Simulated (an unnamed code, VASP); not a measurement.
# Cross-check of Mn3Sn between VASP and the unnamed code

Aim: how closely do two programs agree when they are given the same cell, functional and k mesh? The cell is taken from a series of runs on this material, whose earlier steps may have relaxed, scaled, displaced or heated it; both programs get it as it stands.

Main program and level: unnamed code; plane waves, with VASP 6.6.1 beside it; PBE and LDA.

In doubt: warnings of the run leave room for a lower electronic state, so energies may not be the lowest and differences between runs may mislead.

## (1) The starting structure

The structure is hexagonal, space group P6_3/mmc (No. 194). Conventional cell: a = 5.670 Å, b = 5.670 Å, c = 4.530 Å, α = 90.00°, β = 90.00°, γ = 120.00°. Nearest to Sn lie 12 Mn at 2.79 to 2.84 Å. Mn has 4 Sn at 2.79 to 2.84 Å and 8 Mn at 2.80 to 2.84 Å nearest. Farther neighbours are not listed.

Coordinates:

```cif
data_structure
_symmetry_space_group_name_H-M 'P6_3/mmc'
_symmetry_Int_Tables_number 194
_cell_length_a 5.6700
_cell_length_b 5.6700
_cell_length_c 4.5300
_cell_angle_alpha 90.000
_cell_angle_beta 90.000
_cell_angle_gamma 120.000
_cell_volume 126.12
loop_
_atom_site_label
_atom_site_type_symbol
_atom_site_symmetry_multiplicity
_atom_site_Wyckoff_symbol
_atom_site_fract_x
_atom_site_fract_y
_atom_site_fract_z
_atom_site_occupancy
Sn1 Sn 2 c 0.66667 0.33333 0.75000 1
Mn1 Mn 6 h 0.66600 0.83300 0.75000 1
```

## (2) the unnamed code: single point, PBE

The unnamed code runs on its default PAW (the set named soft_2) files.

With cell and atoms fixed, the geometry can't cause a difference; cores, projectors, grids and the points listed under the comparison can.

Contents of input.yaml:

```yaml
crystal:
  lattice:
    - [5.67, 0.0, 0.0]
    - [-2.835, 4.9103640395, 0.0]
    - [0.0, 0.0, 4.53]
  atoms:
    - { symbol: Sn, position: [0.6666666667, 0.3333333333, 0.75] }
    - { symbol: Sn, position: [0.3333333333, 0.6666666667, 0.25] }
    - { symbol: Mn, position: [0.6659999999, 0.833, 0.75], spin: 4.0 }
    - { symbol: Mn, position: [0.833, 0.1670000001, 0.25], spin: 4.0 }
    - { symbol: Mn, position: [0.1670000001, 0.3340000001, 0.75], spin: 4.0 }
    - { symbol: Mn, position: [0.3340000001, 0.1670000001, 0.25], spin: 4.0 }
    - { symbol: Mn, position: [0.1670000001, 0.833, 0.75], spin: 4.0 }
    - { symbol: Mn, position: [0.833, 0.6659999999, 0.25], spin: 4.0 }
magnetization:
  spin_polarized: true
kpoints:
  mp_grid: { grid: [5, 5, 5] }
scf:
  occupations: { method: fermi_dirac, width: 0.05 }
hamiltonian:
  xc: pbe
  pseudopotentials: { kind: paw }
output:
  optics:
    e_range: [0, 14]
    de: 0.05
    sigma: 0.15
    drude_damping: 0.03
    nscf_kmesh: { grid: [6, 6, 5] }
    bands: { spectra_wanted_up_to: 14 }
```

The run is started by

```console
dft run input.yaml --threads 4 --pin off --max-ram 8192MiB --backend cpu --events-out ev --progress --plain --runs-dir out
```

Numbers of over 12 decimals in the logs are rounded to 6 here.

The log of the run:

```text
Engine: dft, x86_64-unknown-linux-gnu
Pseudopotentials: kind: paw
Pseudopotential: Sn, paw, valence charge 14, recommended cutoff 420 eV (normal), Sn.paw
Pseudopotential: Mn, paw, valence charge 15, recommended cutoff 420 eV (normal), Mn.paw
Functional definition: PBE
  parameter kappa = 0.804
  parameter beta = 0.066725
  exchange = pbe_x(kappa = kappa, mu = beta*pi^2/3)
  correlation = pbe_c(beta = beta)
Crystal: 8 atoms, lattice volume = 126.123 Å³
Basis set: ecut = 420 eV, 2451 PW (Γ)
Bands: 86, of which v1, the nominal top of the filled ones, is band 59 counted from 1 (58 counted from 0)
Symmetry: 24 space group operations
Space group: P63/mmc (ITA 194), of the structure as read, at distance tolerance 5.0e-5 Å
Magnetic group: BNS 194.263 (UNI 1493), of the structure as read, at distance tolerance 5.0e-5 Å
k-points: 15 of 125
Non-local potential: Sn, projectors of the file, l = 0: 2, l = 1: 2, l = 2: 2, l = 3: 2
Non-local potential: Mn, projectors of the file, l = 0: 3, l = 1: 2, l = 2: 3, l = 3: 1
PAW form: soft (Blöchl's): semilocal exchange-correlation on the pseudo side does not see the compensation charge
PAW one-centre angular grid: Sn, 590 points (default); XC on 64 Gauss nodes
PAW one-centre angular grid: Mn, 590 points (default); XC on 64 Gauss nodes
Initial density: superposition of atomic densities (chi_scale 0.1, normalization cell)
Starting moments: Σ|m| = 24 μB on 6 of 8 sites
Initial wavefunctions: pseudopotential atomic-orbital guess
Functional: x = pbe(κ = 0.804, μ = 0.219515), c = pbe(β = 0.066725)
iter 1 solved again at ethr=1.24e-3 eV; its pass at ethr=3.10e-3 eV (dr2=1.47e0 eV) is discarded
SCF iter   1: F=—  HF=-35437.292311 eV  |F-HF|=—  |Δ(HF+E_count)|=         —  Δρ=5.71e-2 (↑5.71e-2 ↓3.98e-2)  dr2=1.48e0  dr2_m=2.50e0  M=19.005 μB ∫|m|=19.699 μB  β_m=0.30  ethr=1.24e-3  ⟨swp⟩=2.0  Hψ=12549  notcnv=0
Mixer restart at iter 1: flushing history
preconditioner: auto → Kerker (q_TF=auto, 2.698 Å⁻¹)  [metal: Δε(μ)=0.021 eV  Ē_g=12.204 eV  σ=0.050 eV  W_gap=0.10  n_scr=44 (ndim 8)  ℏωp=27.7 eV  f_vac=0.000  D(μ)=5.48/eV (n_scr^D=46)]
spin=Collinear: Kerker preconditioning applied to the charge; magnetization (m = ρ↑ − ρ↓) channel mixes plain (no charge-response kernel on spin).
SCF iter   2: F=—  HF=-35437.330484 eV  |F-HF|=—  |Δ(HF+E_count)|=   3.82e-2  Δρ=2.98e-2 (↑2.54e-2 ↓2.98e-2)  dr2=8.06e-1  dr2_m=7.69e-1  M=19.288 μB ∫|m|=20.072 μB  β_m=0.47  ethr=1.24e-3  ⟨swp⟩=2.0  Hψ=3334  notcnv=0
SCF iter   3: F=—  HF=-35439.207213 eV  |F-HF|=—  |Δ(HF+E_count)|=    1.88e0  Δρ=1.58e-2 (↑8.04e-3 ↓1.58e-2)  dr2=5.43e-1  dr2_m=1.15e-1  M=19.159 μB ∫|m|=20.072 μB  β_m=0.73  ethr=6.83e-4  ⟨swp⟩=3.1  Hψ=4817  notcnv=0
SCF iter   4: F=—  HF=-35439.718722 eV  |F-HF|=—  |Δ(HF+E_count)|=   5.12e-1  Δρ=4.40e-3 (↑4.40e-3 ↓2.52e-3)  dr2=1.25e-1  dr2_m=2.68e-3  M=18.999 μB ∫|m|=20.005 μB  β_m=0.82  ethr=4.60e-4  ⟨swp⟩=3.0  Hψ=4306  notcnv=0  defer=303
SCF iter   5: F=—  HF=-35439.683548 eV  |F-HF|=—  |Δ(HF+E_count)|=         —  Δρ=3.12e-3 (↑3.12e-3 ↓2.09e-3)  dr2=2.16e-2  dr2_m=3.76e-4  M=18.940 μB ∫|m|=19.924 μB  β_m=0.82  ethr=1.06e-4  ⟨swp⟩=2.0  Hψ=3768  notcnv=0  defer=303
Mixer restart at iter 5: flushing history
SCF iter   6: F=—  HF=-35439.699365 eV  |F-HF|=—  |Δ(HF+E_count)|=   1.58e-2  Δρ=1.74e-3 (↑1.74e-3 ↓8.62e-4)  dr2=9.56e-4  dr2_m=1.71e-3  M=18.998 μB ∫|m|=19.988 μB  β_m=0.76  ethr=1.83e-5  ⟨swp⟩=2.0  Hψ=4840  notcnv=0  defer=303
SCF iter   7: F=—  HF=-35439.697789 eV  |F-HF|=—  |Δ(HF+E_count)|=   1.58e-3  Δρ=8.57e-4 (↑8.57e-4 ↓7.32e-4)  dr2=2.71e-3  dr2_m=7.34e-6  M=18.979 μB ∫|m|=19.965 μB  β_m=0.79  ethr=8.10e-7  ⟨swp⟩=2.0  Hψ=4792  notcnv=0  defer=303
SCF iter   8: F=—  HF=-35439.697940 eV  |F-HF|=—  |Δ(HF+E_count)|=   1.51e-4  Δρ=2.02e-4 (↑2.02e-4 ↓1.65e-4)  dr2=2.67e-5  dr2_m=3.17e-5  M=18.995 μB ∫|m|=19.983 μB  β_m=0.88  ethr=8.10e-7  ⟨swp⟩=2.0  Hψ=4109  notcnv=0  defer=303
SCF iter   9: F=—  HF=-35439.697948 eV  |F-HF|=—  |Δ(HF+E_count)|=   8.39e-6  Δρ=1.15e-4 (↑1.15e-4 ↓6.44e-5)  dr2=9.62e-6  dr2_m=6.75e-6  M=18.996 μB ∫|m|=19.985 μB  β_m=0.84  ethr=2.26e-8  ⟨swp⟩=2.0  Hψ=3612  notcnv=0  defer=303
SCF iter  10: F=—  HF=-35439.697941 eV  |F-HF|=—  |Δ(HF+E_count)|=   7.30e-6  Δρ=2.20e-5 (↑2.20e-5 ↓1.98e-5)  dr2=1.14e-6  dr2_m=3.22e-7  M=18.996 μB ∫|m|=19.985 μB  β_m=0.92  ethr=8.15e-9  ⟨swp⟩=2.0  Hψ=3633  notcnv=0  defer=303
SCF iter  11: F=—  HF=-35439.697941 eV  |F-HF|=—  |Δ(HF+E_count)|=   1.32e-7  Δρ=3.07e-6 (↑2.98e-6 ↓3.07e-6)  dr2=7.52e-8  dr2_m=4.07e-10  M=18.996 μB ∫|m|=19.985 μB  β_m=0.96  ethr=9.68e-10  ⟨swp⟩=2.3  Hψ=3453  notcnv=0  defer=303
SCF iter  12: F=—  HF=-35439.697941 eV  |F-HF|=—  |Δ(HF+E_count)|=   1.32e-8  Δρ=2.55e-6 (↑2.55e-6 ↓1.10e-6)  dr2=1.52e-8  dr2_m=6.74e-10  M=18.997 μB ∫|m|=19.985 μB  β_m=0.98  ethr=6.37e-11  ⟨swp⟩=2.0  Hψ=3237  notcnv=0  defer=303
SCF iter  13: F=—  HF=-35439.697941 eV  |F-HF|=—  |Δ(HF+E_count)|=   1.97e-9  Δρ=1.89e-7 (↑1.89e-7 ↓9.55e-8)  dr2=1.11e-10  dr2_m=5.00e-12  M=18.997 μB ∫|m|=19.985 μB  β_m=0.98  ethr=1.29e-11  ⟨swp⟩=2.0  Hψ=3098  notcnv=0  defer=303
SCF iter  14: F=—  HF=-35439.697941 eV  |F-HF|=—  |Δ(HF+E_count)|=  7.28e-12  Δρ=4.49e-8 (↑3.58e-8 ↓4.49e-8)  dr2=5.97e-12  dr2_m=4.72e-14  M=18.997 μB ∫|m|=19.985 μB  β_m=0.99  ethr=1.00e-12  ⟨swp⟩=1.0  Hψ=2580  notcnv=0  defer=303
SCF iter  15: F=-35439.697941 eV  HF=-35439.697941 eV  |F-HF|=7.28e-12  |Δ(HF+E_count)|=  1.46e-11  Δρ=1.14e-8 (↑1.03e-8 ↓1.14e-8)  dr2=4.96e-13  dr2_m=1.75e-15  M=18.997 μB ∫|m|=19.985 μB  ethr=1.00e-12  ⟨swp⟩=8.5  Hψ=10921  notcnv=0
SCF 1 converged in 15 iterations: F = -35439.697941 eV  dr2 = 4.96e-13
  greatest PAW one-centre occupation: 1.002 electrons in one spin orbital (limit 2), on the Mn atom at site 7 (counted from 0), in its partial waves of l = 1
WARN: an SCF from ferrimagnetic starting moments (0.00, 0.00, -4.00, 4.00, 4.00, -4.00, 4.00, 4.00 Bohr magnetons, atom by atom) was not made, by what the run has read of turns of its moments that order reads lower: the deck asks for what bars it, or types moments that do (magnetization.spin_polarized, in the input reference, names some of the keys), or the run goes by scf.lower_state_search: light, the default, which as a rule tries one only behind a close that has lost an order of both signs, or on which an open d or half-filled 4f shell of a PAW file has lost a moment that was set nearer to Hund's than to what is left; [rest of the remark cut]
NSCF: frozen V_eff on 21 k-points
output.optics: what the bands over the 123 summed would add to eps1, eps2 and the energy-loss function is held between a lower and an upper bound (9 Lanczos steps). eps1, eps2 and their loss function (loss_summed_bands) are given on every row as the summed bands alone make them. Along an axis, on a row where the two bounds hold the loss function to about 1 % of the greater of itself and 0.5 % of |1/eps|, its cell (loss_completed) is given, with the completed eps1 and eps2 that it is formed of (a cell that is left empty reads nan in the table and null in the record). The two bounds hold it so along every axis on all 280 rows up to 14.000 eV. [rest of the remark cut]
SCF converged after 15 iterations
Magnetization: 18.9965 μB (68.4983 up, 49.5017 down)
Absolute magnetization: 19.9940 μB (∫|ρ↑−ρ↓|, with the PAW one-centre terms)
Spin contamination: 0.3965 ħ² per cell (⟨S²⟩ above its minimum at these occupations)
Per-site moments (μB) at R_I (Å): [(-0.129037, 1.151946), (-0.129037, 1.151946), (3.169855, 1.151946), (3.169855, 1.151946), (3.169855, 1.151946), (3.169855, 1.151946), (3.169855, 1.151946), (3.169855, 1.151946)]
Free energy (F): -35439.697941 eV
Harris-Foulkes:  -35439.697941 eV  (|F-HF|=7.28e-12)
Internal energy: -35439.657581 eV  (E = F + TS)
E sigma→0 (E₀):  -35439.677761 eV
Entropy (-TS):   -0.040360 eV (-5.045 meV/atom)
Fermi energy:    15.143146 eV
--- Per-component energies (eV) ---
  E_band       = -1426.477213
  E_kinetic    = 2199.300828
  E_local      = -12712.317799  (includes V_loc(G=0)·N_el)
  E_nonlocal   = 1417.330060
  E_hartree    = 5638.025504
  E_xc         = -1440.226445
  E_vxc        = -1056.752313  (∫ρ·V_xc dr)
  E_paw        = -16102.679546  (= ΣΔE_a)
  E_vpaw       = -2550.089028  (= ΣTr[D̂ρ^β])
  E_aug_tail   = -0.000057  (compensation charges beyond the density's cutoff)
  E_ewald      = -14439.090126
  E_smearing   = -0.040360  (= −TS)
  E_closure    = -0.000000  (closes the sum)
  Σ components = -35439.697941   (vs F -35439.697941, Δ=0.00e0)
--- Band table (eV; the first three rows and the last of 30) ---
  k-point 0 ↑: bands = [... 55 lower, 13.6855, 13.6855, 13.8030, 13.8030, 14.0216, 14.0216, 14.0345, 14.0345, ... 23 higher]
  k-point 1 ↑: bands = [... 55 lower, 13.6665, 13.6665, 13.6783, 13.6783, 14.0036, 14.0036, 14.0343, 14.0343, ... 23 higher]
  k-point 2 ↑: bands = [... 55 lower, 13.5620, 13.5620, 13.6106, 13.6106, 13.9170, 13.9746, 13.9746, 14.0630, ... 23 higher]
  k-point 14 ↓: bands = [... 55 lower, 16.2181, 16.3157, 16.3213, 16.4785, 16.6466, 16.7936, 16.9132, 17.1492, ... 23 higher]
```

It took 44 min on 4 threads of Intel Xeon at 2.50GHz (Skylake/Cascade Lake), shared host; peak memory 3.1 GiB.

Reading the cycles: dr2 is the Hartree energy of the density residual (eV), the measure of convergence; HF is the Harris–Foulkes estimate of the energy, which meets the free energy F at convergence.

[end of part 1 of 2]

[Lines on the potential files, build, host, timing and source positions are cut from VASP's logs without a mark.]

[Logs are printed without paths, hosts, clocks, repeated set-up lines and the standing remarks that a program may print on its own settings, such as how far it seeks lower states.]

[Hosts, paths, dates, database ids (printed as entryN), source tags and the programs' standing remarks are cut or masked in the printed files.]

[VASP runs that did not converge can be left out without a line of their own.]
